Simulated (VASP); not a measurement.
# TiOs (Pm-3m) in VASP: further runs

Runs on TiOs. Level: r2SCAN. Tasks: single point.

All numbers are computed with VASP 6.6.1; they aren't measurements. Logs are shortened: lines on timing, memory, paths and dates and some standing lists are left out, and cuts for length are marked.

## (1) The cell of the first run

It takes space group Pm-3m (No. 221, cubic). The conventional cell has a = 3.143 Å, b = 3.143 Å, c = 3.143 Å, α = 90.00°, β = 90.00°, γ = 90.00°. Within 3.6 Å of Ti (site symmetry m-3m) lie 8 Os at 2.72 Å and 6 Ti at 3.14 Å. Within 3.6 Å of Os (site symmetry m-3m) lie 8 Ti at 2.72 Å and 6 Os at 3.14 Å.

## (2) Single point, r2SCAN (equal strain along all axes, cell held: +2.0 %)

POSCAR reads:

```
TiOs
1.0
    3.1425407317      0.0000000000      0.0000000000
    0.0000000000      3.1425407317      0.0000000000
    0.0000000000      0.0000000000      3.1425407317
Ti Os
1 1
Direct
    0.5000000000      0.5000000000      0.5000000000
    0.0000000000      0.0000000000      0.0000000000
```

INCAR.step1 reads:

```
  PREC = Accurate
  ENCUT = 520
  ISMEAR = 0
  SIGMA = 0.1
  LREAL = False
  LASPH = True
  NELM = 60
  NBANDS = 17
  GGA = PE
  ALGO = Normal
  EDIFF = 1E-4
  LWAVE = True
  LCHARG = False
```

INCAR.step2 reads:

```
  PREC = Accurate
  ENCUT = 520
  EDIFF = 1E-7
  ISMEAR = 0
  SIGMA = 0.1
  LREAL = False
  LASPH = True
  NELM = 60
  ALGO = Normal
  ISIF = 2
  LWAVE = False
  LCHARG = True
  METAGGA = R2SCAN
  LMIXTAU = True
  LELF = True
  LVHAR = True
  NBANDS = 17
  ISTART = 1
```

KPOINTS reads:

```
regular mesh
0
Gamma
  14 14 14
```

Potentials or basis: VASP PAW PBE potentials, release 64 (Ti_sv, Os).

Started as:

```console
> cat potpaw_PBE.64/Ti_sv/POTCAR potpaw_PBE.64/Os/POTCAR > POTCAR
> cp INCAR.step1 INCAR
> mpirun -np 1 vasp_std > vasp.out
> cp INCAR.step2 INCAR
> mpirun -np 1 vasp_std > vasp.out
```

OUTCAR:

```text
PREC = Accurate
   ENCUT = 520
   EDIFF = 1E-7
   ISMEAR = 0
   LREAL = False
   LASPH = True
   NELM = 60
   ISIF = 2
   METAGGA = R2SCAN
   ISTART = 1

 ion  position               nearest neighbor table
   1  0.500  0.500  0.500-   2 2.72   2 2.72   2 2.72   2 2.72   2 2.72   2 2.72   2 2.72   2 2.72

   2  0.000  0.000  0.000-   1 2.72   1 2.72   1 2.72   1 2.72   1 2.72   1 2.72   1 2.72   1 2.72

  LATTYP: Found a simple cubic cell.
 ALAT       =     3.1425407317

  Lattice vectors:

 A1 = (   3.1425407317,   0.0000000000,   0.0000000000)
 A2 = (   0.0000000000,   3.1425407317,   0.0000000000)
 A3 = (   0.0000000000,   0.0000000000,   3.1425407317)

Analysis of symmetry for initial positions (statically):
=====================================================================
 Subroutine PRICEL returns:
 Original cell was already a primitive cell.

 Routine SETGRP: Setting up the symmetry group for a
 simple cubic supercell.

 Subroutine GETGRP returns: Found 48 space group operations
 (whereof 48 operations were pure point group operations)
 out of a pool of 48 trial point group operations.

The static configuration has the point symmetry O_h .

Analysis of symmetry for dynamics (positions and initial velocities):
=====================================================================
 Subroutine PRICEL returns:
 Original cell was already a primitive cell.

 Routine SETGRP: Setting up the symmetry group for a
 simple cubic supercell.

 Subroutine GETGRP returns: Found 48 space group operations
 (whereof 48 operations were pure point group operations)
 out of a pool of 48 trial point group operations.

The dynamic configuration has the point symmetry O_h .

 Subroutine INISYM returns: Found 48 space group operations
 (whereof 48 operations are pure point group operations),
 and found     1 'primitive' translations

----------------------------------------------------------------------------------------

                                     Primitive cell

  volume of cell :      31.0344

  direct lattice vectors                    reciprocal lattice vectors
     3.142540732  0.000000000  0.000000000     0.318213855  0.000000000  0.000000000
     0.000000000  3.142540732  0.000000000     0.000000000  0.318213855  0.000000000
     0.000000000  0.000000000  3.142540732     0.000000000  0.000000000  0.318213855

  length of vectors
     3.142540732  3.142540732  3.142540732     0.318213855  0.318213855  0.318213855

  position of ions in fractional coordinates (direct lattice)
     0.500000000  0.500000000  0.500000000
     0.000000000  0.000000000  0.000000000

  ion indices of the primitive-cell ions
   primitive index   ion index
                 1           1
                 2           2

----------------------------------------------------------------------------------------

 KPOINTS: regular mesh

Automatic generation of k-mesh.
 Grid dimensions read from file:
 generate k-points for:   14   14   14

 Generating k-lattice:

  Cartesian coordinates                     Fractional coordinates (reciprocal lattice)
     0.022729561  0.000000000  0.000000000     0.071428571  0.000000000  0.000000000
     0.000000000  0.022729561  0.000000000     0.000000000  0.071428571  0.000000000
     0.000000000  0.000000000  0.022729561     0.000000000  0.000000000  0.071428571

  Length of vectors
     0.022729561  0.022729561  0.022729561

  Shift w.r.t. Gamma in fractional coordinates (k-lattice)
     0.000000000  0.000000000  0.000000000

 Subroutine IBZKPT returns following result:
 ===========================================

 Found    120 irreducible k-points:

 Following reciprocal coordinates:
            Coordinates               Weight
  0.000000  0.000000  0.000000      1.000000
  0.071429  0.000000  0.000000      6.000000
  0.142857  0.000000  0.000000      6.000000
  0.214286  0.000000  0.000000      6.000000
  0.285714  0.000000  0.000000      6.000000
  0.357143  0.000000  0.000000      6.000000
[... 16 lines left out ...]
  0.285714  0.214286  0.000000     24.000000
  0.357143  0.214286  0.000000     24.000000
 [... further k-points ...]
   k-points           NKPTS =    120   k-points in BZ     NKDIM =    120   number of bands    NBANDS=     17
   number of dos      NEDOS =    301   number of ions     NIONS =      2
   total plane-waves  NPLWV =  13824
   dimension x,y,z NGX =    24 NGY =   24 NGZ =   24
   dimension x,y,z NGXF=    48 NGYF=   48 NGZF=   48
   ions per type =               1   1
   NGX,Y,Z   is equivalent  to a cutoff of  12.70, 12.70, 12.70 a.u.
   NGXF,Y,Z  is equivalent  to a cutoff of  25.39, 25.39, 25.39 a.u.
 SYSTEM =  unknown system
   PREC   = accura    normal or accurate (medium, high low for compatibility)
   ISTART =      1    job   : 0-new  1-cont  2-samecut
   ICHARG =      0    charge: 1-file 2-atom 10-const
   ISPIN  =      1    spin polarized calculation?
   LNONCOLLINEAR =      F non collinear calculations
   LSORBIT =      F    spin-orbit coupling
   LASPH  =      T    aspherical Exc in radial PAW
   ENCUT  =  520.0 eV  38.22 Ry    6.18 a.u.   5.84  5.84  5.84*2*pi/ulx,y,z
   NELM   =     60;   NELMIN=  2; NELMDL=  0     # of ELM steps
   EDIFF  = 0.1E-06   stopping-criterion for ELM
   LREAL  =      F    real-space projection
   EDIFFG = 0.1E-05   stopping-criterion for IOM
   NSW    =      0    number of steps for IOM
   IBRION =     -1    ionic relax: 0-MD 1-quasi-New 2-CG
   NFREE  =      0    steps in history (QN), initial steepest desc. (CG)
   ISIF   =      2    stress and relaxation
   ISYM   =      2    0-nonsym 1-usesym 2-fastsym
   POTIM  = 0.5000    time-step for ionic-motion
   TEBEG  =    0.0;   TEEND  =   0.0 temperature during run
   PSTRESS=    0.0 pullay stress
   NELECT =      20.0000    total number of electrons
   NUPDOWN=      -1.0000    fix difference up-down
   EMIN   =  10.00;   EMAX   =-10.00  energy-range for DOS
   EFERMI =   0.00;   METHOD = LEGACY
   ISMEAR =     0;   SIGMA  =   0.10  broadening in eV -4-tet -1-fermi 0-gaus
   EFERMI_NEDOS =   21; number of points for ismear=-14 and -15
   IALGO  =     38    algorithm
   IMIX   =      4    mixing-type and parameters
     AMIX     =   0.40;   BMIX     =  1.00
     AMIX_MAG =   1.60;   BMIX_MAG =  1.00
  volume/ion in A,a.u.               =      15.52       104.72
  Fermi-wavevector in a.u.,A,eV,Ry     =   1.414069  2.672203 27.206086  1.999591
  Thomas-Fermi vector in A             =   2.535649
   LORBIT       =      0    0 simple, 1 ext, 2 COOP (PROOUT), +10 PAW based schemes
   METAGGA = R2SCAN    functional components
   LHFCALC =     F    Hartree Fock is set to
   AEXX    =    0.0000 exact exchange contribution
   IVDW    =     0    specifies the selected vdW correction
   LEPSILON=     F    determine dielectric tensor
   LRPA    =     F    only Hartree local field effects (RPA)
 non-spin polarized calculation
 Gauss-broadening in eV      SIGMA  =   0.10
  energy-cutoff  :      520.00
  volume of cell :       31.03
 maximum number of plane-waves:       861
 NGX is ok and might be reduce to    24
   NGX = 11   NGY = 11   NGZ = 11

 number of electron      19.9999995 magnetization

 Free energy of the ion-electron system (eV)
  ---------------------------------------------------
  ext. energy  EPLUGINS =         0.00000000
  ---------------------------------------------------
  free energy    TOTEN  =       -67.55156919 eV

  energy without entropy =      -67.55037175  energy(sigma->0) =      -67.55097047

 E-fermi :   8.5433     XC(G=0): -13.8790

 val. band max:        8.4422478052   @ k =   0.5000   0.0714   0.0714
 cond. band min:       8.5749987734   @ k =   0.4286   0.0714   0.0714
 fundamental gap:      0.1327509683
 Fermi energy:         8.5432830394

 k-point     1 :       0.0000    0.0000    0.0000
  band No.  band energies     occupation
      1     -50.9871      2.00000
      2     -26.0795      2.00000
      3     -26.0795      2.00000
      4     -26.0795      2.00000
      5      -0.1046      2.00000
      6       3.5792      2.00000
[... 9 lines left out ...]
     16      17.4489      0.00000
     17      17.4489      0.00000

 k-point     2 :       0.0714    0.0000    0.0000
  band No.  band energies     occupation
      1     -50.9861      2.00000
      2     -26.0895      2.00000
      3     -26.0792      2.00000
      4     -26.0792      2.00000
      5       0.0047      2.00000
      6       3.6319      2.00000
[... 9 lines left out ...]
     16      17.0271      0.00000
     17      17.8056      0.00000

 k-point     3 :       0.1429    0.0000    0.0000
  band No.  band energies     occupation
      1     -50.9833      2.00000
      2     -26.1176      2.00000
      3     -26.0783      2.00000
      4     -26.0783      2.00000
      5       0.3237      2.00000
      6       3.7870      2.00000
[... 9 lines left out ...]
     16      15.9957      0.00000
     17      18.7264      0.00000

 k-point     4 :       0.2143    0.0000    0.0000
  band No.  band energies     occupation
      1     -50.9793      2.00000
      2     -26.1579      2.00000
      3     -26.0770      2.00000
      4     -26.0770      2.00000
      5       0.8253      2.00000
      6       4.0357      2.00000
[... 9 lines left out ...]
     16      14.7392      0.00000
     17      19.9743      0.00000
[... 343 lines left out ...]
      1     -50.9725      2.00000
      2     -26.1582      2.00000
      3     -26.1412      2.00000
      4     -26.0724      2.00000
      5       1.6234      2.00000
      6       4.3398      2.00000
[... 9 lines left out ...]
     16      15.7555      0.00000
     17      17.6611      0.00000

 k-point    23 :       0.2857    0.2143    0.0000
  band No.  band energies     occupation
      1     -50.9686      2.00000
      2     -26.1924      2.00000
      3     -26.1435      2.00000
      4     -26.0697      2.00000
      5       2.1331      2.00000
      6       4.4492      2.00000
[... 9 lines left out ...]
     16      14.7194      0.00000
     17      18.2149      0.00000

 k-point    24 :       0.3571    0.2143    0.0000
  band No.  band energies     occupation
      1     -50.9651      2.00000
      2     -26.2284      2.00000
      3     -26.1403      2.00000
      4     -26.0673      2.00000
      5       2.6497      2.00000
      6       4.4690      2.00000
[... 9 lines left out ...]
     16      13.4766      0.00000
     17      19.0586      0.00000

 [... further k-points ...]
[... 5 lines left out ...]
  --------------------------------------------------------------------------------------
  -------------------------------------------------------------------------------------
  Total       -2.5698397     -2.5698397     -2.5698397     -0.0000000     -0.0000000      0.0000000
  in kB     -132.6703462   -132.6703462   -132.6703462     -0.0000000     -0.0000000      0.0000000
  external PRESSURE =    -132.6703462 kB  Pullay stress =       0.0000000 kB

 VOLUME and BASIS-vectors are now :
 -----------------------------------------------------------------------------
  energy-cutoff  :      520.00
  volume of cell :       31.03
      direct lattice vectors                 reciprocal lattice vectors
     3.142540732  0.000000000  0.000000000     0.318213855  0.000000000  0.000000000
     0.000000000  3.142540732  0.000000000     0.000000000  0.318213855  0.000000000
     0.000000000  0.000000000  3.142540732     0.000000000  0.000000000  0.318213855

 POSITION                                       TOTAL-FORCE (eV/Angst)
 -----------------------------------------------------------------------------------
      1.57127      1.57127      1.57127         0.000000      0.000000      0.000000
      0.00000      0.00000      0.00000         0.000000      0.000000      0.000000
 -----------------------------------------------------------------------------------
    total drift:                                0.000000      0.000000     -0.000000

  FREE ENERGIE OF THE ION-ELECTRON SYSTEM (eV)
  ---------------------------------------------------
  free  energy   TOTEN  =       -67.5515691900 eV

  energy  without entropy=      -67.5503717542  energy(sigma->0) =      -67.55097047
```

It took 2 min on 1 thread of Intel Xeon 8259CL, shared host; peak memory 0.2 GiB.

Results:

```
Free energy            : -67.5516 eV
Pressure               : -13.3 GPa
Band gap on the k mesh : zero (bands 10 and 11 overlap by 1.00 eV)
```

Caveat: the cell differs from its parent crystal (equal strain along all axes, cell held: +2.0 %); the cell stands under tension; the PAW data sets were made with another functional, which shifts forces and pressure a little; spin-orbit coupling is left out, which moves the levels of the heavy elements.

## (3) Single point, r2SCAN (equal strain along all axes, cell held: +3.0 %)

POSCAR reads:

```
TiOs
1.0
    3.1733499546      0.0000000000      0.0000000000
    0.0000000000      3.1733499546      0.0000000000
    0.0000000000      0.0000000000      3.1733499546
Ti Os
1 1
Direct
    0.5000000000      0.5000000000      0.5000000000
    0.0000000000      0.0000000000      0.0000000000
```

INCAR.step1 reads:

```
ALGO = Normal
EDIFF = 1E-4
ENCUT = 520
GGA = PE
ISMEAR = 0
LASPH = True
LCHARG = False
LREAL = False
LWAVE = True
NBANDS = 17
NELM = 60
PREC = Accurate
SIGMA = 0.1
```

INCAR.step2 reads:

```
ALGO = Normal
EDIFF = 1E-7
ENCUT = 520
ISIF = 2
ISMEAR = 0
ISTART = 1
LASPH = True
LCHARG = False
LMIXTAU = True
LREAL = False
LWAVE = False
METAGGA = R2SCAN
NBANDS = 17
NELM = 60
PREC = Accurate
SIGMA = 0.1
```

KPOINTS reads:

```
k-points
0
Gamma
  14 14 14
```

Potentials or basis: VASP PAW PBE potentials, release 64 (Ti_sv, Os).

Started as:

```console
> cat potpaw_PBE.64/Ti_sv/POTCAR potpaw_PBE.64/Os/POTCAR > POTCAR
> cp INCAR.step1 INCAR
> mpirun -np 1 vasp_std > vasp.out
> cp INCAR.step2 INCAR
> mpirun -np 1 vasp_std > vasp.out
```

It took 2 min on 1 thread of Intel Xeon 8259CL, shared host; peak memory 0.2 GiB.

It converged, with:

```yaml
Free_energy: -67.4590 eV
Pressure: -18.9 GPa
Band_gap_on_the_k_mesh: zero (bands 10 and 11 overlap by 0.94 eV)
```

Levels at points of the mesh, in eV from the Fermi level:
```tsv
k point	band 6	band 7	band 8	band 9	band 10	band 11	band 12	band 13	band 14	band 15
(0.00, 0.00, 0.00)	-4.77	-4.77	-1.28	-1.28	-1.28	1.92	1.92	3.35	3.35	3.35
(0.50, 0.00, 0.00)	-3.41	-3.23	-1.65	-1.65	-0.53	-0.22	0.68	0.68	1.85	1.88
(0.50, 0.50, 0.00)	-5.07	-2.97	-2.97	0.64	0.64	1.11	1.24	2.13	2.87	3.82
(0.50, 0.50, 0.50)	-3.63	-3.63	-1.47	-1.47	-1.47	1.34	1.34	2.94	2.94	6.26
```

Caveat: the cell differs from its parent crystal (equal strain along all axes, cell held: +3.0 %); the cell stands under tension; the PAW data sets were made with another functional, which shifts forces and pressure a little; spin-orbit coupling is left out, which moves the levels of the heavy elements.

The gap in the log of VASP goes by the Fermi energy; the results here count the filled bands.